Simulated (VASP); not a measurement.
# Si3Os with TPSS: from relaxation to properties, part 3 of 4

What structure does Si3Os take at this level, and what are its properties? The cell is invented: other elements were put on sites of a known structure type. It may not be a known or stable phase. Left out of this account: 1 further run (bands with TPSS: it shows nothing beyond the runs told).

VASP 6.6.1, plane waves and PAW; the level of theory is named at each step.

So far. Step 3 (Relaxing cell and atoms (TPSS)): It ends with forces that vanish by symmetry and a pressure of 0.06 GPa. Step 4 (Single point with fields (TPSS)): In this run the pressure is 0.06 GPa, small enough to go on. The relaxed cell has a = 3.874, c = 7.010 Å (conventional setting).

**5. Band structure (TPSS)**

Level of this step: TPSS; plane waves and PAW (Si, Os); invented cell (VASP).

The mesh alone shows little of the dispersion and can miss band extrema, so KPOINTS_OPT adds a path through the symmetry points after the self-consistent cycle.

INCAR

```
SYSTEM = Si3Os
PREC = Accurate
ENCUT = 400
EDIFF = 1E-06
NELM = 100
ISMEAR = 0
SIGMA = 0.05
LREAL = .FALSE.
ALGO = Normal
METAGGA = TPSS
LASPH = .TRUE.
NBANDS = 24
LORBIT = 11
LWAVE = .FALSE.
LCHARG = .FALSE.
KPAR = 2
```

POSCAR

```
Si3Os
1.0
   -1.9372027446      1.9372027446      3.5048178866
    1.9372027446     -1.9372027446      3.5048178866
    1.9372027446      1.9372027446     -3.5048178866
Si Os
3 1
Direct
    0.5000000000      0.5000000000      0.0000000000
    0.7500000000      0.2500000000      0.5000000000
    0.2500000000      0.7500000000      0.5000000000
    0.0000000000      0.0000000000      0.0000000000
```

KPOINTS

```
Automatic mesh
0
Gamma
8 8 8
0 0 0
```

KPOINTS_OPT

```
Line mode
16
Line-mode
Reciprocal
  0.00000000   0.00000000   0.00000000 GAMMA
  0.00000000   0.00000000   0.50000000 X

  0.00000000   0.00000000   0.50000000 X
 -0.15275282   0.15275282   0.50000000 Y

 -0.15275282   0.15275282   0.50000000 Y
 -0.32637641   0.32637641   0.32637641 S

 -0.32637641   0.32637641   0.32637641 S
  0.00000000   0.00000000   0.00000000 GAMMA

  0.00000000   0.00000000   0.00000000 GAMMA
  0.50000000   0.50000000  -0.50000000 Z

  0.50000000   0.50000000  -0.50000000 Z
  0.32637641   0.67362359  -0.32637641 S1

  0.32637641   0.67362359  -0.32637641 S1
  0.00000000   0.50000000   0.00000000 N

  0.00000000   0.50000000   0.00000000 N
  0.25000000   0.25000000   0.25000000 P

  0.25000000   0.25000000   0.25000000 P
  0.50000000   0.50000000  -0.15275282 Y1

  0.50000000   0.50000000  -0.15275282 Y1
  0.50000000   0.50000000  -0.50000000 Z

  0.00000000   0.00000000   0.50000000 X
  0.25000000   0.25000000   0.25000000 P
```

The projector-augmented-wave data sets are Si and Os (PBE family, release 64).

The run is started by

```sh
> mpirun -np 2 vasp_std
```

The program printed:

```text
[... set-up lines as in an earlier step ...]
 entering main loop
       N       E                     dE             d eps       ncg     rms          rms(c)
DAV:   1     0.162243421533E+03    0.16224E+03   -0.10299E+04  2848   0.994E+02
DAV:   2     0.283346578466E+02   -0.13391E+03   -0.12193E+03  3928   0.271E+02
DAV:   3     0.190209444276E+02   -0.93137E+01   -0.91425E+01  4080   0.681E+01
DAV:   4     0.186769594701E+02   -0.34398E+00   -0.34342E+00  4600   0.158E+01
DAV:   5     0.186691382361E+02   -0.78212E-02   -0.78201E-02  4416   0.217E+00    0.254E+01
DAV:   6    -0.487905796027E+02   -0.67460E+02   -0.14118E+02  2832   0.716E+01    0.269E+01
DAV:   7    -0.426013091186E+02    0.61893E+01   -0.78487E+00  3768   0.158E+01    0.132E+01
DAV:   8    -0.409498476411E+02    0.16515E+01   -0.31969E+00  4152   0.919E+00    0.561E+00
DAV:   9    -0.408280508657E+02    0.12180E+00   -0.10932E+00  4552   0.572E+00    0.168E+00
DAV:  10    -0.408225302331E+02    0.55206E-02   -0.28609E-02  3280   0.923E-01    0.781E-01
DAV:  11    -0.408121130505E+02    0.10417E-01   -0.25273E-02  4424   0.100E+00    0.176E-01
DAV:  12    -0.408125877668E+02   -0.47472E-03   -0.22731E-03  3400   0.231E-01    0.638E-02
DAV:  13    -0.408125695850E+02    0.18182E-04   -0.26506E-05  3664   0.386E-02    0.405E-02
DAV:  14    -0.408125734107E+02   -0.38257E-05   -0.27956E-06  3424   0.992E-03    0.170E-02
DAV:  15    -0.408125680221E+02    0.53886E-05   -0.20846E-05  4136   0.311E-02    0.420E-03
DAV:  16    -0.408125679390E+02    0.83152E-07   -0.14762E-06  2432   0.743E-03
   1 F= -.40812568E+02 E0= -.40811263E+02  d E =-.260988E-02
 Start KPOINTS_OPT (optional k-point list driver)
k-point batch [1-59\176]
       N       E                     dE             ncg
DAV:   1     0.112384059304E+05   -0.19467E+05     2928
DAV:   2     0.706211064721E+04   -0.41763E+04     3392
DAV:   3     0.687910780445E+04   -0.18300E+03     3752
DAV:   4     0.687799320025E+04   -0.11146E+01     3232
DAV:   5     0.687797992267E+04   -0.13278E-01     3784
DAV:   6     0.687797971563E+04   -0.20703E-03     3368
DAV:   7     0.687797971221E+04   -0.34213E-05     3336
DAV:   8     0.687797971197E+04   -0.23775E-06     2536
[...]
k-point batch [119-176\176]
       N       E                     dE             ncg
DAV:   1     0.117245559391E+05   -0.24662E+05     2872
DAV:   2     0.745958139293E+04   -0.42650E+04     3320
DAV:   3     0.727162393277E+04   -0.18796E+03     3720
DAV:   4     0.727039291854E+04   -0.12310E+01     3112
DAV:   5     0.727037864096E+04   -0.14278E-01     3688
DAV:   6     0.727037842552E+04   -0.21544E-03     3288
DAV:   7     0.727037842219E+04   -0.33322E-05     3288
DAV:   8     0.727037842194E+04   -0.25160E-06     2296
```

Run time: 2.5 min. Hardware: 2 MPI ranks of Intel Xeon 6975P-C (Granite Rapids), shared host; peak memory 0.39 GiB; 4.9 min of CPU time.

Parts of OUTCAR (step 5):

```text
   k-points           NKPTS =     59   k-points in BZ     NKDIM =     59   number of bands    NBANDS=     24

   NELECT =      20.0000    total number of electrons

 E-fermi :  11.0961

 k-point     1 :       0.0000    0.0000    0.0000
  band No.  band energies     occupation
    ...
      6       6.9979      2.00000
      7       8.2192      2.00000
      8       8.2422      2.00000
      9       9.3418      2.00000
     10       9.3418      2.00000
     11      11.5589      0.00000
     12      12.0284      0.00000
     13      13.6422      0.00000
     14      13.6422      0.00000
     15      15.3651      0.00000
    ...

  Total        0.0339096      0.0339096     -0.0018662      0.0000000     -0.0000000      0.0000000
  in kB        1.0326616      1.0326616     -0.0568314      0.0000000     -0.0000000      0.0000000
  external PRESSURE =       0.6694973 kB  Pullay stress =       0.0000000 kB

 POSITION                                       TOTAL-FORCE (eV/Angst)
 -----------------------------------------------------------------------------------
      0.00000      0.00000      3.50482         0.000000     -0.000000      0.000000
      0.00000      1.93720      1.75241         0.000000     -0.000000      0.000000
      1.93720      0.00000      1.75241        -0.000000      0.000000     -0.000000
      0.00000      0.00000      0.00000         0.000000     -0.000000      0.000000
 -----------------------------------------------------------------------------------
    total drift:                               -0.000000      0.000000      0.000000

  FREE ENERGIE OF THE ION-ELECTRON SYSTEM (eV)
  ---------------------------------------------------
  free  energy   TOTEN  =       -40.8125679390 eV

  energy  without entropy=      -40.8099580564  energy(sigma->0) =      -40.81126300

[... 8 parts as in an earlier step ...]

[... 8 further parts left out ...]
```

Spin-orbit coupling is off here; with elements this heavy it splits and shifts levels by tenths of an eV or more.

Numbers from this step:

| Quantity | Value |
| --- | --- |
| SCF cycles | 16 |
| bands | 24 |
| pressure | 0.06695 GPa |

The electronic bands at the labelled points (eV, zero at the Fermi level; # counts the bands kept):

```tsv
point	#6	#7	#8	#9	#10	#11	#12	#13
Γ	-2.88	-2.85	-1.75	-1.75	0.46	0.93	2.55	2.55
0.53 of the way	-2.76	-1.78	-1.13	-0.84	-0.20	0.65	3.48	3.66
X	-4.15	-1.96	-1.78	0.56	1.70	2.32	2.46	4.25
0.53 of the way	-4.08	-1.87	-1.64	0.68	1.01	2.64	3.18	4.07
Y	-3.92	-2.13	-1.19	0.42	1.13	2.93	3.74	4.18
0.47 of the way	-3.43	-2.33	-1.17	0.01	0.75	2.82	3.48	4.13
S	-3.07	-2.15	-1.20	-0.51	0.26	1.84	4.17	4.63
0.47 of the way	-3.02	-2.58	-1.54	-0.27	1.07	1.23	1.96	2.30
Γ	-2.88	-2.85	-1.75	-1.75	0.46	0.93	2.55	2.55
0.47 of the way	-2.49	-2.04	-2.04	-0.95	-0.68	1.99	1.99	2.13
Z	-2.91	-2.91	-2.39	0.42	2.14	3.56	4.45	4.45
0.47 of the way	-2.99	-2.77	-2.10	0.41	2.29	2.43	3.09	4.47
S1	-3.07	-2.15	-1.20	-0.51	0.26	1.84	4.17	4.63
0.47 of the way	-3.54	-2.32	-1.22	-1.03	0.41	2.08	3.30	4.49
N	-3.34	-2.03	-1.62	-1.30	0.49	2.73	3.08	3.47
0.53 of the way	-3.12	-1.97	-1.46	-0.27	0.13	2.18	3.17	4.15
P	-2.92	-2.26	-1.77	-0.64	0.96	1.60	1.60	6.81
0.53 of the way	-3.96	-1.83	-1.67	0.44	0.67	2.03	2.50	5.22
Y1	-3.92	-2.13	-1.19	0.42	1.13	2.93	3.74	4.18
0.53 of the way	-3.22	-3.03	-1.52	1.08	1.20	2.04	3.19	4.53
Z	-2.91	-2.91	-2.39	0.42	2.14	3.56	4.45	4.45
jump to X	-4.15	-1.96	-1.78	0.56	1.70	2.32	2.46	4.25
0.53 of the way	-4.15	-2.01	-1.78	0.20	1.26	1.62	1.90	5.62
P	-2.92	-2.26	-1.77	-0.64	0.96	1.60	1.60	6.81
```

Of the projections kept (Si, Os), the largest for each band there; the rest of the weight can lie on other orbitals:

```tsv
point	#6	#7	#8	#9	#10	#11	#12	#13
Γ	Si 1.00	Os 1.00	Si 0.75	Si 0.75	Os 0.65	Si 0.63	Os 0.78	Os 0.78
X	Os 0.82	Os 1.00	Os 0.97	Os 0.87	Os 0.85	Si 0.58	Si 0.89	Os 0.57
Y	Os 0.84	Os 0.92	Os 0.96	Os 0.74	Os 0.73	Si 0.91	Si 0.58	Os 0.59
S	Os 0.85	Os 0.87	Os 0.77	Si 0.53	Si 0.90	Si 0.57	Os 0.58	Os 0.58
Γ	Si 1.00	Os 1.00	Si 0.75	Si 0.75	Os 0.65	Si 0.63	Os 0.78	Os 0.78
Z	Os 0.97	Os 0.97	Os 1.00	Os 0.80	Os 0.63	Si 1.00	Si 1.00	Si 1.00
```

There is no gap at this level.

**6. Density of states (TPSS)**

A density of states needs more k-points than a total energy; ISMEAR = -5 takes tetrahedra, and LORBIT projects the states on the PAW spheres. The mesh is finer than in the run before.

INCAR: that of step 5 with these lines changed.

```diff
@@ -5,3 +5,3 @@
 NELM = 100
-ISMEAR = 0
+ISMEAR = -5
 SIGMA = 0.05
@@ -16 +16,2 @@
 KPAR = 2
+NEDOS = 2001
```

POSCAR is that of step 5.

KPOINTS

```
Automatic mesh
0
Gamma
12 12 12
0 0 0
```

The run is started by

```sh
> mpirun -np 2 vasp_std
```

The program printed:

```text
[... set-up lines as in an earlier step ...]
 entering main loop
       N       E                     dE             d eps       ncg     rms          rms(c)
DAV:   1     0.161653757192E+03    0.16165E+03   -0.10368E+04  7968   0.997E+02
DAV:   2     0.280791181195E+02   -0.13357E+03   -0.12195E+03 10872   0.271E+02
DAV:   3     0.190189022540E+02   -0.90602E+01   -0.89046E+01 11304   0.671E+01
DAV:   4     0.186884427671E+02   -0.33046E+00   -0.32994E+00 12696   0.155E+01
DAV:   5     0.186805518549E+02   -0.78909E-02   -0.78886E-02 12448   0.215E+00    0.253E+01
DAV:   6    -0.487633793614E+02   -0.67444E+02   -0.14134E+02  7824   0.715E+01    0.269E+01
DAV:   7    -0.425940060438E+02    0.61694E+01   -0.83815E+00 10464   0.158E+01    0.131E+01
DAV:   8    -0.409731844912E+02    0.16208E+01   -0.31307E+00 11464   0.908E+00    0.565E+00
DAV:   9    -0.408326683638E+02    0.14052E+00   -0.11563E+00 12648   0.585E+00    0.162E+00
DAV:  10    -0.408270338662E+02    0.56345E-02   -0.32212E-02  8920   0.979E-01    0.763E-01
DAV:  11    -0.408192092587E+02    0.78246E-02   -0.14600E-02 12232   0.722E-01    0.224E-01
DAV:  12    -0.408191903541E+02    0.18905E-04   -0.32350E-03 12272   0.304E-01    0.739E-02
DAV:  13    -0.408191430526E+02    0.47301E-04   -0.17829E-04 10144   0.844E-02    0.487E-02
DAV:  14    -0.408191414866E+02    0.15661E-05   -0.95775E-06  9640   0.156E-02    0.124E-02
DAV:  15    -0.408191441319E+02   -0.26453E-05   -0.70420E-06 10816   0.173E-02    0.524E-03
DAV:  16    -0.408191433729E+02    0.75897E-06   -0.54348E-07  5272   0.515E-03
   1 F= -.40819143E+02 E0= -.40819143E+02  d E =0.000000E+00
 -----------------------------------------------------------------------------
|                                                                             |
|           W    W    AA    RRRRR   N    N  II  N    N   GGGG   !!!           |
|           W    W   A  A   R    R  NN   N  II  NN   N  G    G  !!!           |
|           W    W  A    A  R    R  N N  N  II  N N  N  G       !!!           |
|           W WW W  AAAAAA  RRRRR   N  N N  II  N  N N  G  GGG   !            |
|           WW  WW  A    A  R   R   N   NN  II  N   NN  G    G                |
|           W    W  A    A  R    R  N    N  II  N    N   GGGG   !!!           |
|                                                                             |
|     Tetrahedron method does not include variations of the Fermi             |
|     occupations, so forces and stress will be inaccurate. We suggest        |
|     using a different smearing scheme ISMEAR = 1 or 2 for metals in         |
|     relaxations.                                                            |
|                                                                             |
 -----------------------------------------------------------------------------
```

Run time: 3.1 min. Hardware: 2 MPI ranks; peak memory 0.48 GiB; 6.2 min of CPU time.

From OUTCAR (step 6):

```text
   k-points           NKPTS =    163   k-points in BZ     NKDIM =    163   number of bands    NBANDS=     24

   NELECT =      20.0000    total number of electrons

 E-fermi :  11.1229

 k-point     1 :       0.0000    0.0000    0.0000
  band No.  band energies     occupation
    ...
      6       7.0000      2.00000
      7       8.2194      2.00000
      8       8.2362      2.00000
      9       9.3443      2.00000
     10       9.3443      2.00000
     11      11.5579     -0.81827
     12      12.0268      0.00000
     13      13.6339      0.00000
     14      13.6339      0.00000
     15      15.3572      0.00000
    ...

  Total        0.1278131      0.1278131     -0.1343245      0.0000000     -0.0000000      0.0000000
  in kB        3.8923361      3.8923361     -4.0906302      0.0000000     -0.0000000      0.0000000
  external PRESSURE =       1.2313473 kB  Pullay stress =       0.0000000 kB

 POSITION                                       TOTAL-FORCE (eV/Angst)
 -----------------------------------------------------------------------------------
      0.00000      0.00000      3.50482         0.000000      0.000000      0.000000
      0.00000      1.93720      1.75241         0.000000     -0.000000     -0.000000
      1.93720      0.00000      1.75241        -0.000000      0.000000     -0.000000
      0.00000      0.00000      0.00000         0.000000      0.000000      0.000000
 -----------------------------------------------------------------------------------
    total drift:                                0.000000     -0.000000     -0.000000

  FREE ENERGIE OF THE ION-ELECTRON SYSTEM (eV)
  ---------------------------------------------------
  free  energy   TOTEN  =       -40.8191433729 eV

  energy  without entropy=      -40.8191433729  energy(sigma->0) =      -40.81914337

[... 6 parts as in an earlier step ...]

[... 10 further parts left out ...]
```

With tetrahedra the forces and stress of a metal are not exact derivatives of the energy.

Numbers from this step:

```yaml
irreducible_k_points: 163
free_energy_toten: -40.82 eV
fermi_energy: 11.12 eV
pressure: 0.1231 GPa
dos_at_the_fermi_level: 2.222 states/eV/cell
```

The density of states has structure finer than the step of the table below, so its rows give means over 0.5 eV, whole bins alone (the curve runs from -12.0 to 5.30 eV). Peaks (eV: height): total -3.39: 3.93, -1.98: 4.29, -1.30: 4.28, 3.69: 3.21; Os d -3.39: 2.10, -1.98: 2.88, -1.80: 1.24, -1.30: 2.03; Si p -5.63: 0.573, 3.65: 0.640, 4.18: 0.678, 4.74: 0.727; Si s -11.71: 0.293, -10.63: 0.332, -9.15: 0.439, -0.39: 0.380; Os s -3.43: 0.118, -1.98: 0.235, 3.86: 0.106, 4.69: 0.135.

States under -12.0 eV and over 5.3 eV are left out. Table of density of states by energy, zero at the Fermi level; means over each step; values in states/eV/cell:

```tsv
energy (eV)	total	Os d	Si p	Si s	Os s
-11.5	0.773	0.0209	0.0446	0.257	0.0262
-11.0	0.756	0.0385	0.0558	0.231	0.0306
-10.5	0.969	0.0644	0.0812	0.283	0.0349
-10.0	0.839	0.0709	0.0745	0.238	0.0251
-9.5	0.982	0.0956	0.0871	0.276	0.0272
-9.0	1.26	0.141	0.116	0.340	0.0366
-8.5	1.04	0.140	0.110	0.255	0.0283
-8.0	0.942	0.151	0.110	0.205	0.0254
-7.5	1.02	0.171	0.151	0.160	0.0493
-7.0	1.21	0.191	0.233	0.108	0.0743
-6.5	1.49	0.289	0.321	0.0695	0.0629
-6.0	1.75	0.404	0.375	0.0651	0.0509
-5.5	1.88	0.557	0.370	0.0647	0.0394
-5.0	1.83	0.558	0.298	0.120	0.0350
-4.5	2.06	0.778	0.281	0.103	0.0693
-4.0	2.00	0.925	0.241	0.0721	0.0564
-3.5	2.89	1.46	0.306	0.0809	0.0834
-3.0	1.76	0.838	0.219	0.0424	0.0377
-2.5	1.53	0.751	0.154	0.0966	0.0242
-2.0	2.70	1.68	0.168	0.0754	0.108
-1.5	2.75	1.37	0.273	0.105	0.0368
-1.0	1.76	0.656	0.212	0.145	0.0171
-0.5	2.11	0.689	0.246	0.270	0.0476
0.0	2.30	0.745	0.281	0.298	0.0459
0.5	1.67	0.575	0.212	0.176	0.0442
1.0	1.41	0.374	0.206	0.187	0.0244
1.5	1.51	0.456	0.209	0.227	0.0158
2.0	1.91	0.608	0.333	0.153	0.00907
2.5	1.50	0.420	0.311	0.109	0.0115
3.0	1.57	0.370	0.325	0.132	0.0331
3.5	2.51	0.580	0.519	0.187	0.0639
4.0	2.62	0.518	0.559	0.157	0.0972
4.5	2.43	0.399	0.555	0.118	0.0956
5.0	1.91	0.257	0.466	0.0959	0.0678
```

The finer mesh and the other smearing move the Fermi level by +0.03 eV from the 8×8×8 run, a small shift, which tests the Fermi level alone. Of the states within 0.3 eV of the Fermi level, the largest shares in the PAW spheres are Os d 33 %, Si s 13 % and Si p 12 %. The rest lies in smaller channels or between the spheres.

**7. Starting orbitals for the hybrid**

This step: PBE; plane waves and PAW (Si, Os); invented cell (VASP 6.6.1).

A hybrid converges badly from random orbitals, so a cheap semilocal run writes a WAVECAR on the same mesh first.

INCAR

```
SYSTEM = Si3Os
PREC = Accurate
ENCUT = 400
EDIFF = 1E-05
NELM = 100
ISMEAR = 0
SIGMA = 0.05
LREAL = .FALSE.
ALGO = Normal
GGA = PE
NBANDS = 16
LORBIT = 11
LWAVE = .TRUE.
LCHARG = .FALSE.
KPAR = 2
```

POSCAR is that of step 6.

KPOINTS

```
Automatic mesh
0
Gamma
5 5 5
0 0 0
```

The run is started by

```sh
> mpirun -np 2 vasp_std
```

The program printed:

```text
[banner, memory and clock lines left out]
running    2 mpi-ranks, on    1 nodes
 distrk:  each k-point on    1 cores,    2 groups
 distr:  one band on    1 cores,    1 groups

 POSCAR found type information on POSCAR SiOs
 POSCAR found :  2 types and       4 ions
 LDA part: xc-table for (Slater+PW92), standard interpolation
 POSCAR, INCAR and KPOINTS ok, starting setup
 FFT: planning ... GRIDC
 FFT: planning ... GRID_SOFT
 FFT: planning ... GRID
 WAVECAR not read
 entering main loop
       N       E                     dE             d eps       ncg     rms          rms(c)
DAV:   1     0.472102188659E+02    0.47210E+02   -0.76023E+03   608   0.897E+02
DAV:   2    -0.247654054110E+02   -0.71976E+02   -0.68791E+02   736   0.219E+02
DAV:   3    -0.273439549669E+02   -0.25785E+01   -0.25259E+01   800   0.327E+01
DAV:   4    -0.273702670606E+02   -0.26312E-01   -0.26294E-01   688   0.406E+00
DAV:   5    -0.273707771072E+02   -0.51005E-03   -0.50999E-03   784   0.440E-01    0.192E+01
DAV:   6    -0.266719244456E+02    0.69885E+00   -0.61961E+00   888   0.176E+01    0.624E+00
DAV:   7    -0.264265614231E+02    0.24536E+00   -0.14331E+00   880   0.101E+01    0.627E+00
DAV:   8    -0.263591812913E+02    0.67380E-01   -0.16815E-01   744   0.288E+00    0.571E-01
DAV:   9    -0.263592911297E+02   -0.10984E-03   -0.70563E-03   712   0.544E-01    0.394E-01
DAV:  10    -0.263593752001E+02   -0.84070E-04   -0.10821E-03   824   0.237E-01    0.740E-02
DAV:  11    -0.263592274713E+02    0.14773E-03   -0.47696E-04   904   0.175E-01    0.261E-02
DAV:  12    -0.263592290185E+02   -0.15472E-05   -0.19264E-05   504   0.305E-02
   1 F= -.26359229E+02 E0= -.26355519E+02  d E =-.741976E-02
 writing wavefunctions
```

It took 4 s on 2 MPI ranks; peak memory 0.3 GiB; 6.8 s of CPU time.

From OUTCAR (step 7):

```text
   k-points           NKPTS =     18   k-points in BZ     NKDIM =     18   number of bands    NBANDS=     16

   NELECT =      20.0000    total number of electrons

 E-fermi :  11.1817

 k-point     1 :       0.0000    0.0000    0.0000
  band No.  band energies     occupation
    ...
      6       7.0267      2.00000
      7       8.1853      2.00000
      8       8.2731      2.00000
      9       9.3627      2.00000
     10       9.3627      2.00000
     11      11.6202      0.00000
     12      11.9711      0.00000
     13      13.6541      0.00000
     14      13.6541      0.00000
     15      15.3771      0.00000
    ...

  Total        1.6467819      1.6467819      1.1293923      0.0000000     -0.0000000     -0.0000000
  in kB       50.1500164     50.1500164     34.3937725      0.0000000     -0.0000000     -0.0000000
  external PRESSURE =      44.8979351 kB  Pullay stress =       0.0000000 kB

 POSITION                                       TOTAL-FORCE (eV/Angst)
 -----------------------------------------------------------------------------------
      0.00000      0.00000      3.50482         0.000000      0.000000      0.000000
      0.00000      1.93720      1.75241        -0.000000      0.000000     -0.000000
      1.93720      0.00000      1.75241         0.000000     -0.000000     -0.000000
      0.00000      0.00000      0.00000         0.000000      0.000000      0.000000
 -----------------------------------------------------------------------------------
    total drift:                               -0.000000      0.000000     -0.000000

  FREE ENERGIE OF THE ION-ELECTRON SYSTEM (eV)
  ---------------------------------------------------
  free  energy   TOTEN  =       -26.3592290185 eV

  energy  without entropy=      -26.3518092621  energy(sigma->0) =      -26.35551914

[... 6 parts as in an earlier step ...]

[... 10 further parts left out ...]
```

At this level the cell is under a pressure of 4.5 GPa, so at these settings it is away from equilibrium.

Numbers from this step:

* SCF cycles: 12
* bands: 16
* irreducible k-points: 18
* free energy (TOTEN): -26.36 eV
* energy at zero smearing: -26.36 eV
* Fermi energy: 11.18 eV
* pressure: 4.490 GPa

[end of part 3 of 4]

[Lines on the potential files, build, host, timing and source positions are cut from VASP's logs without a mark.]

[Logs are printed without paths, hosts, clocks, repeated set-up lines and the standing remarks that a program may print on its own settings, such as how far it seeks lower states.]

[Hosts, paths, dates, database ids (printed as entryN), source tags and the programs' standing remarks are cut or masked in the printed files.]

[A measured line is paired with the nearest computed mode of its activity, which favours agreement.]

[In band tables of VASP the shares of atoms and orbitals are scaled to a sum of 1 inside the atoms' spheres.]
